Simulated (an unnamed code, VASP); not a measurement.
## Cross-check of CSO between VASP and the unnamed code

One calculation is typed for both programs; each brings its own data sets. How far apart do they land? The cell is taken from a series of runs on this material, whose earlier steps may have relaxed, scaled, displaced or heated it; both programs get it as it stands.

Calculated with the unnamed code; plane waves, with VASP 6.6.1 beside it; PBEsol.

**1. Starting point**

The structure is trigonal, space group R3m (No. 160). The conventional cell has a = 6.499 Å, b = 6.499 Å, c = 5.983 Å, α = 90.00°, β = 90.00°, γ = 120.00°. Nearest to C lie 1 O at 1.17 Å and 1 S at 1.56 Å. Nearest to S lie 1 C at 1.56 Å. O has 1 C at 1.17 Å nearest. Farther neighbours and most contacts between anions are not listed.

**2. The unnamed code: zone-centre phonons, PBEsol**

The unnamed code runs on its default PAW (the set named soft_2) files.

Second derivatives magnify differences that forces hide, and they need a tight electronic threshold.

Contents of input.yaml:

```yaml
crystal:
  lattice:
    - [3.2497366674, 1.8762361755, 1.9942437112]
    - [-3.2497366674, 1.8762361755, 1.9942437112]
    - [0.0, -3.7524728437, 1.9942432476]
  atoms:
    - { symbol: C, position: [0.7988311868, 0.7988311868, 0.7988311868] }
    - { symbol: S, position: [0.5376002291, 0.5376002291, 0.5376002291] }
    - { symbol: O, position: [0.993768584, 0.993768584, 0.993768584] }
kpoints:
  mp_grid: { grid: [9, 9, 9] }
hamiltonian:
  xc: pbesol
scf:
  occupations: { method: fermi_dirac, width: 0.1 }
  n_extra_bands: 9
output:
  eigenvalues: true
phonons:
  method: fd
  supercell: [1, 1, 1]
```

Run with:

```
dft run input.yaml --threads 4 --pin off --max-ram 8192MiB --backend cpu --events-out ev --progress --plain --runs-dir out
```

Numbers of over 12 decimals in the logs are rounded to 6 here.

What it wrote:

```text
scf.n_extra_bands = 9 over 8 filled bands (N_el = 16.0): the run solves 17 bands
Engine: dft, aarch64-unknown-linux-gnu
Pseudopotentials: kind: paw
Pseudopotential: C, paw, valence charge 4, recommended cutoff 420 eV (normal), C.paw
Pseudopotential: S, paw, valence charge 6, recommended cutoff 420 eV (normal), S.paw
Pseudopotential: O, paw, valence charge 6, recommended cutoff 420 eV (normal), O.paw
Functional definition: PBEsol
  exchange = pbesol_x
  correlation = pbesol_c
Crystal: 3 atoms, lattice volume = 72.957 Å³
Basis set: ecut = 420 eV, 1387 PW (Γ), exchange–correlation on 60×60×60 points (8 copies of the dense FFT grid, shifted against one another)
Bands: 17, of which v1, the nominal top of the filled ones, is band 8 counted from 1 (7 counted from 0)
Symmetry: 6 space group operations
k-points: 85 of 729 (time reversal used)
Non-local potential: C, projectors of the file, l = 0: 2, l = 1: 2, l = 2: 1
Non-local potential: S, projectors of the file, l = 0: 2, l = 1: 2, l = 2: 2
Non-local potential: O, projectors of the file, l = 0: 2, l = 1: 2, l = 2: 1
PAW form: soft (Blöchl's): semilocal exchange-correlation on the pseudo side does not see the compensation charge
PAW frozen core: C, regenerated for the run's functional, and the local potential with it (the file was generated under x = pbe(κ = 0.804, μ = 0.219515), c = pbe(β = 0.066725))
PAW frozen core: S, regenerated for the run's functional, and the local potential with it (the file was generated under x = pbe(κ = 0.804, μ = 0.219515), c = pbe(β = 0.066725))
PAW frozen core: O, regenerated for the run's functional, and the local potential with it (the file was generated under x = pbe(κ = 0.804, μ = 0.219515), c = pbe(β = 0.066725))
PAW one-centre angular grid: C, 110 points (default); XC on 64 Gauss nodes
PAW one-centre angular grid: S, 110 points (default); XC on 64 Gauss nodes
PAW one-centre angular grid: O, 110 points (default); XC on 64 Gauss nodes
Initial density: superposition of atomic densities (neutral atoms: chi_scale 0, normalization atom), corrected by the library's trained network
Initial wavefunctions: pseudopotential atomic-orbital guess
Functional: x = pbesol(κ = 0.804, μ = 0.123457), c = pbesol(β = 0.046)
SCF iter   1: F=—  HF=-1691.291256 eV  |F-HF|=—  |Δ(HF+E_count)|=         —  Δρ=6.92e-3  dr2=4.66e-2  ethr=1.77e-3  ⟨swp⟩=6.2  Hψ=9117  notcnv=0  defer=42
preconditioner: auto → none  [insulator: Δε(μ)=4.901 eV  Ē_g=14.526 eV  σ=0.100 eV  W_gap=1.00  n_scr=12 (ndim 8)  ℏωp=16.3 eV  f_vac=0.183  D(μ)=0.00/eV (n_scr^D=0)  ε∞_Penn≈2.3]
SCF iter   2: F=—  HF=-1691.292266 eV  |F-HF|=—  |Δ(HF+E_count)|=   1.01e-3  Δρ=6.09e-3  dr2=4.58e-2  ethr=2.91e-4  ⟨swp⟩=2.5  Hψ=3286  notcnv=0  defer=194
SCF iter   3: F=—  HF=-1691.282398 eV  |F-HF|=—  |Δ(HF+E_count)|=   9.87e-3  Δρ=1.14e-3  dr2=6.33e-4  ethr=2.86e-4  ⟨swp⟩=2.3  Hψ=1581  notcnv=0  defer=194
SCF iter   4: F=—  HF=-1691.283180 eV  |F-HF|=—  |Δ(HF+E_count)|=   7.82e-4  Δρ=5.13e-4  dr2=2.21e-4  ethr=3.96e-6  ⟨swp⟩=2.0  Hψ=1929  notcnv=0  defer=194
SCF iter   5: F=—  HF=-1691.283352 eV  |F-HF|=—  |Δ(HF+E_count)|=   1.73e-4  Δρ=1.91e-4  dr2=1.88e-5  ethr=1.38e-6  ⟨swp⟩=2.7  Hψ=1963  notcnv=0  defer=194
SCF iter   6: F=—  HF=-1691.283424 eV  |F-HF|=—  |Δ(HF+E_count)|=   7.10e-5  Δρ=4.80e-5  dr2=9.92e-7  ethr=1.18e-7  ⟨swp⟩=2.1  Hψ=1746  notcnv=0  defer=194
SCF iter   7: F=—  HF=-1691.283429 eV  |F-HF|=—  |Δ(HF+E_count)|=   5.21e-6  Δρ=8.58e-6  dr2=4.52e-8  ethr=6.20e-9  ⟨swp⟩=2.0  Hψ=1851  notcnv=0  defer=194
SCF iter   8: F=—  HF=-1691.283429 eV  |F-HF|=—  |Δ(HF+E_count)|=   1.34e-7  Δρ=2.50e-6  dr2=5.29e-9  ethr=2.82e-10  ⟨swp⟩=2.0  Hψ=1816  notcnv=0  defer=194
SCF iter   9: F=—  HF=-1691.283429 eV  |F-HF|=—  |Δ(HF+E_count)|=  1.97e-10  Δρ=8.63e-7  dr2=8.18e-10  ethr=3.30e-11  ⟨swp⟩=2.0  Hψ=1886  notcnv=0  defer=194
SCF iter  10: F=-1691.283429 eV  HF=-1691.283429 eV  |F-HF|=2.27e-13  |Δ(HF+E_count)|=  1.23e-11  Δρ=6.69e-8  dr2=2.86e-12  ethr=1.00e-12  ⟨swp⟩=9.2  Hψ=7221  notcnv=0
SCF 1 converged in 10 iterations: F = -1691.283429 eV  dr2 = 2.86e-12
  greatest PAW one-centre occupation: 0.885 electrons in one spin orbital (limit 2), on the O atom at site 2 (counted from 0), in its partial waves of l = 0
Symmetry: 2 space group operations
k-points: 205 of 729 (time reversal used)
Initial density: handed on by an earlier stage of this run
Initial wavefunctions: those handed on with the density
[...]
SCF 2 converged in 8 iterations: F = -1691.283377 eV  dr2 = 1.05e-12
[...]
preconditioner: auto → none  [insulator: Δε(μ)=4.860 eV  Ē_g=14.569 eV  σ=0.100 eV  W_gap=1.00  n_scr=12 (ndim 8)  ℏωp=16.3 eV  f_vac=0.168  D(μ)=0.00/eV (n_scr^D=0)  ε∞_Penn≈2.2]
[...]
SCF 3 converged in 5 iterations: F = -1691.283376 eV  dr2 = 5.01e-12
[...]
preconditioner: auto → none  [insulator: Δε(μ)=4.855 eV  Ē_g=14.563 eV  σ=0.100 eV  W_gap=1.00  n_scr=12 (ndim 8)  ℏωp=16.3 eV  f_vac=0.168  D(μ)=0.00/eV (n_scr^D=0)  ε∞_Penn≈2.2]
[...]
SCF 4 converged in 8 iterations: F = -1691.283278 eV  dr2 = 4.08e-12
[...]
preconditioner: auto → none  [insulator: Δε(μ)=4.851 eV  Ē_g=14.568 eV  σ=0.100 eV  W_gap=1.00  n_scr=12 (ndim 8)  ℏωp=16.3 eV  f_vac=0.168  D(μ)=0.00/eV (n_scr^D=0)  ε∞_Penn≈2.2]
[...]
SCF 5 converged in 5 iterations: F = -1691.283279 eV  dr2 = 3.72e-12
[...]
preconditioner: auto → none  [insulator: Δε(μ)=4.858 eV  Ē_g=14.573 eV  σ=0.100 eV  W_gap=1.00  n_scr=12 (ndim 8)  ℏωp=16.3 eV  f_vac=0.168  D(μ)=0.00/eV (n_scr^D=0)  ε∞_Penn≈2.2]
[...]
SCF iter   5: F=—  HF=-1691.283325 eV  |F-HF|=—  |Δ(HF+E_count)|=   5.60e-7  Δρ=6.16e-6  dr2=2.88e-8  ethr=1.18e-9  ⟨swp⟩=2.0  Hψ=4440  notcnv=0  defer=31
SCF iter   6: F=—  HF=-1691.283325 eV  |F-HF|=—  |Δ(HF+E_count)|=   3.44e-9  Δρ=1.97e-6  dr2=7.48e-10  ethr=1.80e-10  ⟨swp⟩=2.0  Hψ=4484  notcnv=0  defer=31
SCF iter   7: F=—  HF=-1691.283325 eV  |F-HF|=—  |Δ(HF+E_count)|=  6.33e-10  Δρ=3.80e-7  dr2=3.16e-11  ethr=4.67e-12  ⟨swp⟩=2.2  Hψ=4669  notcnv=0  defer=31
SCF iter   8: F=-1691.283325 eV  HF=-1691.283325 eV  |F-HF|=0.00e0  |Δ(HF+E_count)|=  2.84e-11  Δρ=6.66e-8  dr2=1.42e-12  ethr=1.00e-12  ⟨swp⟩=6.0  Hψ=12068  notcnv=0
SCF 6 converged in 8 iterations: F = -1691.283325 eV  dr2 = 1.42e-12
iter 1 solved again at ethr=3.38e-11 eV; its pass at ethr=3.10e-3 eV (dr2=5.41e-9 eV) is discarded
SCF iter   1: F=—  HF=-1691.283301 eV  |F-HF|=—  |Δ(HF+E_count)|=         —  Δρ=3.70e-6  dr2=2.89e-9  ethr=3.38e-11  ⟨swp⟩=3.0  Hψ=19303  notcnv=0
preconditioner: auto → none  [insulator: Δε(μ)=4.848 eV  Ē_g=14.559 eV  σ=0.100 eV  W_gap=1.00  n_scr=12 (ndim 8)  ℏωp=16.3 eV  f_vac=0.168  D(μ)=0.00/eV (n_scr^D=0)  ε∞_Penn≈2.2]
SCF iter   2: F=—  HF=-1691.283326 eV  |F-HF|=—  |Δ(HF+E_count)|=   2.51e-5  Δρ=2.01e-6  dr2=2.26e-9  ethr=1.80e-11  ⟨swp⟩=2.0  Hψ=4663  notcnv=0
SCF iter   3: F=—  HF=-1691.283326 eV  |F-HF|=—  |Δ(HF+E_count)|=  3.71e-10  Δρ=1.19e-6  dr2=3.34e-10  ethr=1.41e-11  ⟨swp⟩=2.0  Hψ=4666  notcnv=0
SCF iter   4: F=—  HF=-1691.283326 eV  |F-HF|=—  |Δ(HF+E_count)|=  1.25e-11  Δρ=4.54e-7  dr2=4.11e-11  ethr=2.09e-12  ⟨swp⟩=1.0  Hψ=3023  notcnv=0
SCF iter   5: F=-1691.283326 eV  HF=-1691.283326 eV  |F-HF|=0.00e0  |Δ(HF+E_count)|=  4.77e-12  Δρ=9.17e-8  dr2=1.11e-12  ethr=1.00e-12  ⟨swp⟩=5.0  Hψ=13229  notcnv=0
SCF 7 converged in 5 iterations: F = -1691.283326 eV  dr2 = 1.11e-12
SCF converged after 10 iterations
Free energy (F): -1691.283429 eV
Harris-Foulkes:  -1691.283429 eV  (|F-HF|=2.27e-13)
Internal energy: -1691.283429 eV  (E = F + TS)
E sigma→0 (E₀):  -1691.283429 eV
Fermi energy:    0.957877 eV
--- Per-component energies (eV) ---
  E_band       = -133.102027
  E_kinetic    = 364.511076
  E_local      = -1021.079360  (includes V_loc(G=0)·N_el)
  E_nonlocal   = 106.212052
  E_hartree    = 349.175873
  E_xc         = -211.834713
  E_vxc        = -233.429594  (∫ρ·V_xc dr)
  E_paw        = -832.039415  (= ΣΔE_a)
  E_vpaw       = -47.670435  (= ΣTr[D̂ρ^β])
  E_aug_tail   = 0.002445  (compensation charges beyond the density's cutoff)
  E_ewald      = -446.349724
  E_core_change = 0.118338  (= ΣΔE_core)
  E_smearing   = -0.000000  (= −TS)
  E_closure    = 0.000000  (closes the sum)
  Σ components = -1691.283429   (vs F -1691.283429, Δ=0.00e0)
--- Forces (eV/Å), atoms counted from 1 ---
  atom   1  C      0.00000000    -0.00000000     0.00005060
  atom   2  S      0.00000000     0.00000000    -0.00031672
  atom   3  O      0.00000000    -0.00000000     0.00026538
  max |Σ_I F_I| component: 7.40e-7 eV/Å
--- Band table (eV; the first three rows and the last of 85) ---
  k-point 0: bands = [... 4 lower, -5.7466, -5.5251, -1.6298, -1.6298, 3.4106, 3.4106, 4.1052, 7.0554, ... 5 higher]
  k-point 1: bands = [... 4 lower, -5.7483, -5.5737, -1.6747, -1.6135, 3.4279, 3.4526, 4.3353, 7.0472, ... 5 higher]
  k-point 2: bands = [... 4 lower, -5.7526, -5.6781, -1.7827, -1.5717, 3.4717, 3.6133, 4.9035, 7.0295, ... 5 higher]
  k-point 84: bands = [... 4 lower, -6.0884, -6.0390, -2.0328, -2.0088, 4.1914, 4.2141, 6.0406, 8.0324, ... 5 higher]
--- Phonons: 6 displaced members + reference (amplitude 0.0025 Å, Σ member SCF iterations 39) ---
  symmetry images taken by strict's conditions (phonons.symmetry_images: auto; settled by no image being taken that strict refuses)
  ASR residual: 6.598e-4 → 0.000e0 eV/Å²; symmetrization residual: 2.974e-4 eV/Å²
  largest component of a force at the reference: 3.2e-4 eV/Å
  ASR residual per site (eV/Å²): 6.60e-4 3.09e-4 3.67e-4
  Γ frequencies (cm⁻¹): 0.00 0.00 0.00 64.35 64.35 504.52 504.52 873.34 2026.79
  density of states and harmonic sums: on the 15×15×15 q-mesh, interpolated from the force constants of a 1×1×1 supercell (no non-analytic term)
  largest difference from the sums on the solved wave vectors: F 1.36e-14 eV, S 2.09e-17 and C_V 1.28e-17 eV/K
  zero-point energy: 0.250316 eV/cell   skipped modes (ω ≤ 0): 1032, of them read as no rigid motion or as one in doubt: 1029 (2.999e0 modes/cell left out, lowest 0.00 cm⁻¹)   left out of the sums: 3.33e-1 of the cell's modes: C_V's classical limit lies that fraction below 3 k_B per atom; for a crystal, a wire or a layer, F and S can be off by more, and a phonons.interpolated_qmesh denser along its periods is the remedy for the sampling
```

Run time: 31 s. Hardware: 4 threads of Arm Neoverse V2, shared host; peak memory 0.6 GiB.

The column dr2 measures how far the density is from self-consistency, as an energy; F and HF (Harris–Foulkes) agree once it is small.

(Continued in part 2 of 2.)

[Lines on the potential files, build, host, timing and source positions are cut from VASP's logs without a mark.]

[Logs are printed without paths, hosts, clocks, repeated set-up lines and the standing remarks that a program may print on its own settings, such as how far it seeks lower states.]

[Hosts, paths, dates, database ids (printed as entryN), source tags and the programs' standing remarks are cut or masked in the printed files.]

[VASP runs that did not converge can be left out without a line of their own.]
